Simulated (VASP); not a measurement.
# CuSi15C16 (a cell with a defect) in VASP: notebook

Aim: see how the results for CuSi15C16 (a cell with a defect) move with the level of theory and the settings. Levels: LDA, PBE. Tasks: single point.

All numbers are computed with VASP 6.6.1; they aren't measurements. Logs are shortened: lines on timing, memory, paths and dates and some standing lists are left out, and cuts for length are marked.

### Step 1. The cell of the first run

The cell holds a defect, 32 atoms: a = 7.586 Å, b = 7.586 Å, c = 7.586 Å, α = 109.47°, β = 109.47°, γ = 109.47°.

### Step 2. Single point, LDA

Input file INCAR:

```
SYSTEM = CuSi15C16
  PREC = Accurate
  ENCUT = 520
  EDIFF = 1E-6
  ISMEAR = -1
  SIGMA = 0.01
  LREAL = Auto
  LASPH = .True.
  NELM = 120
  ALGO = Normal
  ISIF = 2
  LWAVE = .False.
  LCHARG = .False.
  GGA = CA
  NELECT = 134.0
  NBANDS = 90
  GGA_COMPAT = .False.
```

Input file KPOINTS:

```
Automatic mesh
0
Gamma
  1 1 1
  0.25 0.25 0.25
```

Input file POSCAR:

```
CuSi15C16
1.0
   -4.3797049987      4.3797049987     -4.3797049987
    4.3797049987      4.3797049987      4.3797049987
    4.3797049987     -4.3797049987     -4.3797049987
Si Cu C
15 1 16
Direct
   -0.0017753108      0.0013190587      0.7449069486
   -0.0004244846      0.2505836132      0.4941980859
   -0.0057663070      0.4999899345      0.2474711042
    0.0057319597      0.7559314214      0.0057457187
    0.2524307232     -0.0027532445      0.5017316829
    0.2474812437      0.4999614633     -0.0058037943
    0.2499989712      0.7506045163      0.7499989847
    0.5018154110     -0.0027122607      0.2524192559
    0.4942561745      0.2505491379     -0.0004575833
    0.5057370655      0.5038593888      0.7550064572
    0.5003703878      0.7452820340      0.5003453780
    0.7449329335      0.0012858310     -0.0017909928
    0.7499688738      0.2505587151      0.7499154296
    0.7550508648      0.5038304934      0.5056900236
    0.7500036154      0.7505613651      0.2499353927
    0.2503577132      0.2510650257      0.2500838862
   -0.0182285218     -0.0082935589     -0.0181587352
   -0.0004628540      0.2505984136      0.7463569387
    0.0028216524      0.5015971403      0.4996252624
    0.0002853782      0.7537207335      0.2512952385
    0.2486366995     -0.0004129985      0.7517968078
    0.2592286839      0.2504756112      0.5180729603
    0.2405248455      0.5093818256      0.2405632766
    0.2513102862      0.7537761997      0.0003195173
    0.5004094332     -0.0025911634      0.5003678842
    0.5181208313      0.2504760068      0.2592764433
    0.4995966149      0.5015193342      0.0027599855
    0.4971889729      0.7474218578      0.7481334620
    0.7518448422     -0.0004416365      0.2486338809
    0.7464102532      0.2505810544     -0.0004951068
    0.7535435010      0.5036960716      0.7535196076
    0.7481158972      0.7473643070      0.4971303251
```

Potentials or basis: VASP PAW LDA potentials, release 64 (Si, Cu, C).

The run is started by

```
$ cat potpaw_LDA.64/Si/POTCAR potpaw_LDA.64/Cu/POTCAR potpaw_LDA.64/C/POTCAR > POTCAR
$ mpirun -np 1 vasp_std > vasp.out
```

OUTCAR:

```text
SYSTEM = CuSi15C16
   PREC = Accurate
   ENCUT = 520
   EDIFF = 1E-6
   ISMEAR = -1
   LREAL = Auto
   LASPH = .True.
   NELM = 120
   ISIF = 2
   GGA = CA
   NELECT = 134.0

 ion  position               nearest neighbor table
   1  0.998  0.001  0.745-  17 1.87  18 1.88  21 1.89  32 1.90  15 3.07   9 3.07   5 3.08  13 3.08
                            14 3.08  11 3.08   6 3.09   2 3.10   7 3.11   4 3.14  12 3.14
   2  1.000  0.251  0.494-  29 1.88  19 1.88  18 1.91  22 1.92  12 3.07   3 3.07   8 3.08  14 3.08
                             1 3.10   6 3.10   7 3.10  15 3.10  13 3.13  10 3.14   5 3.14
   3  0.994  0.500  0.247-  23 1.86  30 1.88  19 1.89  20 1.90  15 3.06   2 3.07   5 3.08  14 3.08
                            13 3.08   4 3.08  12 3.09   9 3.10   7 3.11  11 3.14   6 3.14
   4  0.006  0.756  0.006-  20 1.88  24 1.88  31 1.91  17 1.92   5 3.07   8 3.07   3 3.08   6 3.08
                            15 3.10  10 3.10   7 3.10  14 3.10  13 3.13  12 3.14   1 3.14
   5  0.252  0.997  0.502-  22 1.87  25 1.88  20 1.89  21 1.90   7 3.07   4 3.07   3 3.08   1 3.08
                            13 3.08   9 3.08   8 3.09  11 3.10  15 3.11   2 3.14  10 3.14
   6  0.247  0.500  0.994-  23 1.87  18 1.88  27 1.89  24 1.90   7 3.07   9 3.07   8 3.08  13 3.08
                            10 3.08   4 3.08   1 3.09   2 3.10  15 3.11  11 3.14   3 3.14
   7  0.250  0.751  0.750-  24 1.89  21 1.89  19 1.89  28 1.89   6 3.07   5 3.07  12 3.07  14 3.07
                             9 3.10   4 3.10   2 3.10  11 3.10   8 3.11  10 3.11   1 3.11   3 3.11
   8  0.502  0.997  0.252-  26 1.86  25 1.88  24 1.89  29 1.90  15 3.07   4 3.07   6 3.08  12 3.08
                            13 3.08   2 3.08   5 3.09  11 3.10   7 3.11   9 3.14  14 3.14
   9  0.494  0.251  1.000-  21 1.88  27 1.88  30 1.91  26 1.92   1 3.07   6 3.07   5 3.08  10 3.08
[... 16 lines left out ...]
  19  0.003  0.502  0.500-   2 1.88   7 1.89   3 1.89  14 1.90
  20  0.000  0.754  0.251-   4 1.88  15 1.89   5 1.89   3 1.90
  21  0.249  1.000  0.752-   9 1.88   1 1.89   7 1.89   5 1.90
[... 9 lines left out ...]
  31  0.754  0.504  0.754-  10 1.88  14 1.88  13 1.90   4 1.91
  32  0.748  0.747  0.497-  11 1.88  14 1.89  15 1.89   1 1.90

  LATTYP: Found a body centered cubic cell.
 ALAT       =     8.7594099974

  Lattice vectors:

 A1 = (  -4.3797049987,   4.3797049987,  -4.3797049987)
 A2 = (   4.3797049987,   4.3797049987,   4.3797049987)
 A3 = (   4.3797049987,  -4.3797049987,  -4.3797049987)

Analysis of symmetry for initial positions (statically):
=====================================================================
 Subroutine PRICEL returns:
 Original cell was already a primitive cell.

 Routine SETGRP: Setting up the symmetry group for a
 body centered cubic supercell.

 Subroutine GETGRP returns: Found  1 space group operations
 (whereof  1 operations were pure point group operations)
 out of a pool of 48 trial point group operations.

The static configuration has the point symmetry C_1 .

Analysis of symmetry for dynamics (positions and initial velocities):
=====================================================================
 Subroutine PRICEL returns:
 Original cell was already a primitive cell.

 Routine SETGRP: Setting up the symmetry group for a
 body centered cubic supercell.

 Subroutine GETGRP returns: Found  1 space group operations
 (whereof  1 operations were pure point group operations)
 out of a pool of 48 trial point group operations.

The dynamic configuration has the point symmetry C_1 .

 Subroutine INISYM returns: Found  1 space group operations
 (whereof  1 operations are pure point group operations),
 and found     1 'primitive' translations

----------------------------------------------------------------------------------------

                                     Primitive cell

  volume of cell :     336.0428

  direct lattice vectors                    reciprocal lattice vectors
    -4.379704999  4.379704999 -4.379704999     0.000000000  0.114162940 -0.114162940
     4.379704999  4.379704999  4.379704999     0.114162940  0.114162940  0.000000000
     4.379704999 -4.379704999 -4.379704999     0.114162940  0.000000000 -0.114162940

  length of vectors
     7.585871580  7.585871580  7.585871580     0.161450778  0.161450778  0.161450778

  position of ions in fractional coordinates (direct lattice)
     0.998224689  0.001319059  0.744906949
     0.999575515  0.250583613  0.494198086
     0.994233693  0.499989935  0.247471104
     0.005731960  0.755931421  0.005745719
     0.252430723  0.997246756  0.501731683
     0.247481244  0.499961463  0.994196206
[... 24 lines left out ...]
     0.753543501  0.503696072  0.753519608
     0.748115897  0.747364307  0.497130325

  ion indices of the primitive-cell ions
   primitive index   ion index
                 1           1
                 2           2
                 3           3
                 4           4
                 5           5
                 6           6
[... 24 lines left out ...]
                31          31
                32          32

----------------------------------------------------------------------------------------

 KPOINTS: Automatic mesh

Automatic generation of k-mesh.
 Grid dimensions read from file:
 generate k-points for:    1    1    1

 Generating k-lattice:

  Cartesian coordinates                     Fractional coordinates (reciprocal lattice)
     0.000000000  0.114162940 -0.114162940     1.000000000  0.000000000  0.000000000
     0.114162940  0.114162940  0.000000000     0.000000000  1.000000000  0.000000000
     0.114162940  0.000000000 -0.114162940     0.000000000  0.000000000  1.000000000

  Length of vectors
     0.161450778  0.161450778  0.161450778

  Shift w.r.t. Gamma in fractional coordinates (k-lattice)
     0.250000000  0.250000000  0.250000000

 Subroutine IBZKPT returns following result:
 ===========================================

 Found      1 irreducible k-points:

 Following reciprocal coordinates:
            Coordinates               Weight
  0.250000  0.250000  0.250000      2.000000
   k-points           NKPTS =      1   k-points in BZ     NKDIM =      1   number of bands    NBANDS=     90
   number of dos      NEDOS =    301   number of ions     NIONS =     32
   total plane-waves  NPLWV = 175616
   dimension x,y,z NGX =    56 NGY =   56 NGZ =   56
   dimension x,y,z NGXF=   112 NGYF=  112 NGZF=  112
   ions per type =              15   1  16
   NGX,Y,Z   is equivalent  to a cutoff of  12.27, 12.27, 12.27 a.u.
   NGXF,Y,Z  is equivalent  to a cutoff of  24.55, 24.55, 24.55 a.u.
 SYSTEM =  CuSi15C16
   PREC   = accura    normal or accurate (medium, high low for compatibility)
   ISTART =      0    job   : 0-new  1-cont  2-samecut
   ICHARG =      2    charge: 1-file 2-atom 10-const
   ISPIN  =      1    spin polarized calculation?
   LNONCOLLINEAR =      F non collinear calculations
   LSORBIT =      F    spin-orbit coupling
   LASPH  =      T    aspherical Exc in radial PAW
   ENCUT  =  520.0 eV  38.22 Ry    6.18 a.u.  14.10 14.10 14.10*2*pi/ulx,y,z
   NELM   =    120;   NELMIN=  2; NELMDL= -5     # of ELM steps
   EDIFF  = 0.1E-05   stopping-criterion for ELM
   LREAL  =      T    real-space projection
   EDIFFG = 0.1E-04   stopping-criterion for IOM
   NSW    =      0    number of steps for IOM
   IBRION =     -1    ionic relax: 0-MD 1-quasi-New 2-CG
   NFREE  =      0    steps in history (QN), initial steepest desc. (CG)
   ISIF   =      2    stress and relaxation
   ISYM   =      2    0-nonsym 1-usesym 2-fastsym
   POTIM  = 0.5000    time-step for ionic-motion
   TEBEG  =    0.0;   TEEND  =   0.0 temperature during run
   PSTRESS=    0.0 pullay stress
   NELECT =     134.0000    total number of electrons
   NUPDOWN=      -1.0000    fix difference up-down
   EMIN   =  10.00;   EMAX   =-10.00  energy-range for DOS
   EFERMI =   0.00;   METHOD = LEGACY
   ISMEAR =    -1;   SIGMA  =   0.01  broadening in eV -4-tet -1-fermi 0-gaus
   EFERMI_NEDOS =   21; number of points for ismear=-14 and -15
   IALGO  =     38    algorithm
   IMIX   =      4    mixing-type and parameters
     AMIX     =   0.40;   BMIX     =  1.00
     AMIX_MAG =   1.60;   BMIX_MAG =  1.00
  volume/ion in A,a.u.               =      10.50        70.87
  Fermi-wavevector in a.u.,A,eV,Ry     =   1.204976  2.277074 19.755198  1.451966
  Thomas-Fermi vector in A             =   2.340685
   LORBIT       =      0    0 simple, 1 ext, 2 COOP (PROOUT), +10 PAW based schemes
   GGA     = CA    functional components
   LHFCALC =     F    Hartree Fock is set to
   AEXX    =    0.0000 exact exchange contribution
   IVDW    =     0    specifies the selected vdW correction
   LEPSILON=     F    determine dielectric tensor
   LRPA    =     F    only Hartree local field effects (RPA)
 non-spin polarized calculation
  energy-cutoff  :      520.00
  volume of cell :      336.04
 maximum number of plane-waves:      9024
 NGX is ok and might be reduce to    56
   NGX = 29   NGY = 29   NGZ = 29

 number of electron     134.0000002 magnetization

 Free energy of the ion-electron system (eV)
  ---------------------------------------------------
  ext. energy  EPLUGINS =         0.00000000
  ---------------------------------------------------
  free energy    TOTEN  =      -266.08648399 eV

  energy without entropy =     -266.08584882  energy(sigma->0) =     -266.08616641

 E-fermi :   8.1424     XC(G=0): -11.4992

 val. band max:        8.0808220947   @ k =   0.2500   0.2500   0.2500
 cond. band min:       8.2107823571   @ k =   0.2500   0.2500   0.2500
 fundamental gap:      0.1299602625
 Fermi energy:         8.1423826522

 k-point     1 :       0.2500    0.2500    0.2500
  band No.  band energies     occupation
      1      -6.3038      2.00000
      2      -6.2992      2.00000
      3      -6.2990      2.00000
      4      -5.9247      2.00000
      5      -3.5900      2.00000
      6      -3.5898      2.00000
[... 71 lines left out ...]
     78      11.8517      0.00000
     79      12.0873      0.00000
 [bands above 79 left out]

------------------------ aborting loop because EDIFF is reached ----------------------------------------

  FORCE on cell =-STRESS in cart. coord.  units (eV):
  Direction    XX          YY          ZZ          XY          YZ          ZX
  --------------------------------------------------------------------------------------
  -------------------------------------------------------------------------------------
  Total      -27.0408510    -27.0394253    -14.1516371     -0.0085708      0.0221522      0.1018994
  in kB     -128.9247712   -128.9179736    -67.4718624     -0.0408636      0.1056167      0.4858335
  external PRESSURE =    -108.4382024 kB  Pullay stress =       0.0000000 kB

 VOLUME and BASIS-vectors are now :
 -----------------------------------------------------------------------------
  energy-cutoff  :      520.00
  volume of cell :      336.04
      direct lattice vectors                 reciprocal lattice vectors
    -4.379704999  4.379704999 -4.379704999     0.000000000  0.114162940 -0.114162940
     4.379704999  4.379704999  4.379704999     0.114162940  0.114162940  0.000000000
     4.379704999 -4.379704999 -4.379704999     0.114162940  0.000000000 -0.114162940

 POSITION                                       TOTAL-FORCE (eV/Angst)
 -----------------------------------------------------------------------------------
     -1.10368      1.11523     -7.62863         0.019991     -0.013662     -0.026050
     -1.11592      3.31089     -5.44481        -0.015074      0.014665      0.008799
     -1.08079      5.46041     -3.24849        -0.022266     -0.002041     -0.028335
      3.31082      3.31070      3.26049         0.012134      0.014417     -0.003763
      5.45951      3.27578      1.06464         0.009518      0.022813      0.025523
      5.46007     -1.08071     -3.24850         0.005992     -0.022324     -0.028656
[... 24 lines left out ...]
      2.20594      2.20614     -4.39445        -0.010071     -0.008751      0.012909
      2.17399      4.37248     -2.18058         0.011062      0.013777      0.001572
 -----------------------------------------------------------------------------------
    total drift:                               -0.022164     -0.023871     -0.016088

  FREE ENERGIE OF THE ION-ELECTRON SYSTEM (eV)
  ---------------------------------------------------
  free  energy   TOTEN  =      -266.0864839882 eV

  energy  without entropy=     -266.0858488218  energy(sigma->0) =     -266.08616641
```

Wall time 1.7 min (1 thread of Intel Xeon (Emerald Rapids), shared host); peak memory 0.33 GiB.

What came out:

- Free energy: -266.0865 eV
- Largest force: 0.112 eV/Å

Forces in eV/Å, atoms in the order of the input:
```
Si   0.020 -0.014 -0.026
Si  -0.015  0.015  0.009
Si  -0.022 -0.002 -0.028
Si   0.012  0.014 -0.004
Si   0.010  0.023  0.026
Si   0.006 -0.022 -0.029
Si   0.000  0.002  0.005
Si   0.020  0.007  0.024
Si   0.017 -0.014  0.006
Si  -0.022 -0.011  0.025
Si  -0.016 -0.017 -0.007
Si  -0.004  0.020 -0.022
Si   0.006  0.000  0.001
Si  -0.008 -0.021  0.023
Si   0.008 -0.002  0.004
Cu  -0.004 -0.014  0.003
C    0.058  0.073 -0.062
C    0.011 -0.009 -0.015
C    0.004 -0.011  0.000
C   -0.012 -0.002 -0.003
C   -0.009  0.012 -0.001
C   -0.064  0.064  0.053
C   -0.062 -0.053 -0.061
C   -0.011 -0.010 -0.003
C    0.010  0.008  0.016
C    0.058 -0.059  0.057
C   -0.008  0.011  0.001
C    0.010  0.007  0.004
C    0.015 -0.008  0.004
C   -0.008  0.010 -0.012
C   -0.010 -0.009  0.013
C    0.011  0.014  0.002
```

Levels at points of the mesh, in eV from the Fermi level:
| k point | band 64 | band 65 | band 66 | band 67 | band 68 | band 69 | band 70 | band 71 |
| --- | --- | --- | --- | --- | --- | --- | --- | --- |
| (0.25, 0.25, 0.25) | -1.06 | -1.06 | -1.00 | -0.06 | 0.07 | 0.07 | 3.19 | 3.19 |

Caveat: the k points lie up to 1.01 Å⁻¹ apart, too coarse for converged energies, forces and pressures; the cell carries a net charge on a neutralising background, which shifts energy and pressure; the cell is charged against a uniform background, so pressure and absolute levels hang on convention.

(Continued in part 2 of 2.)
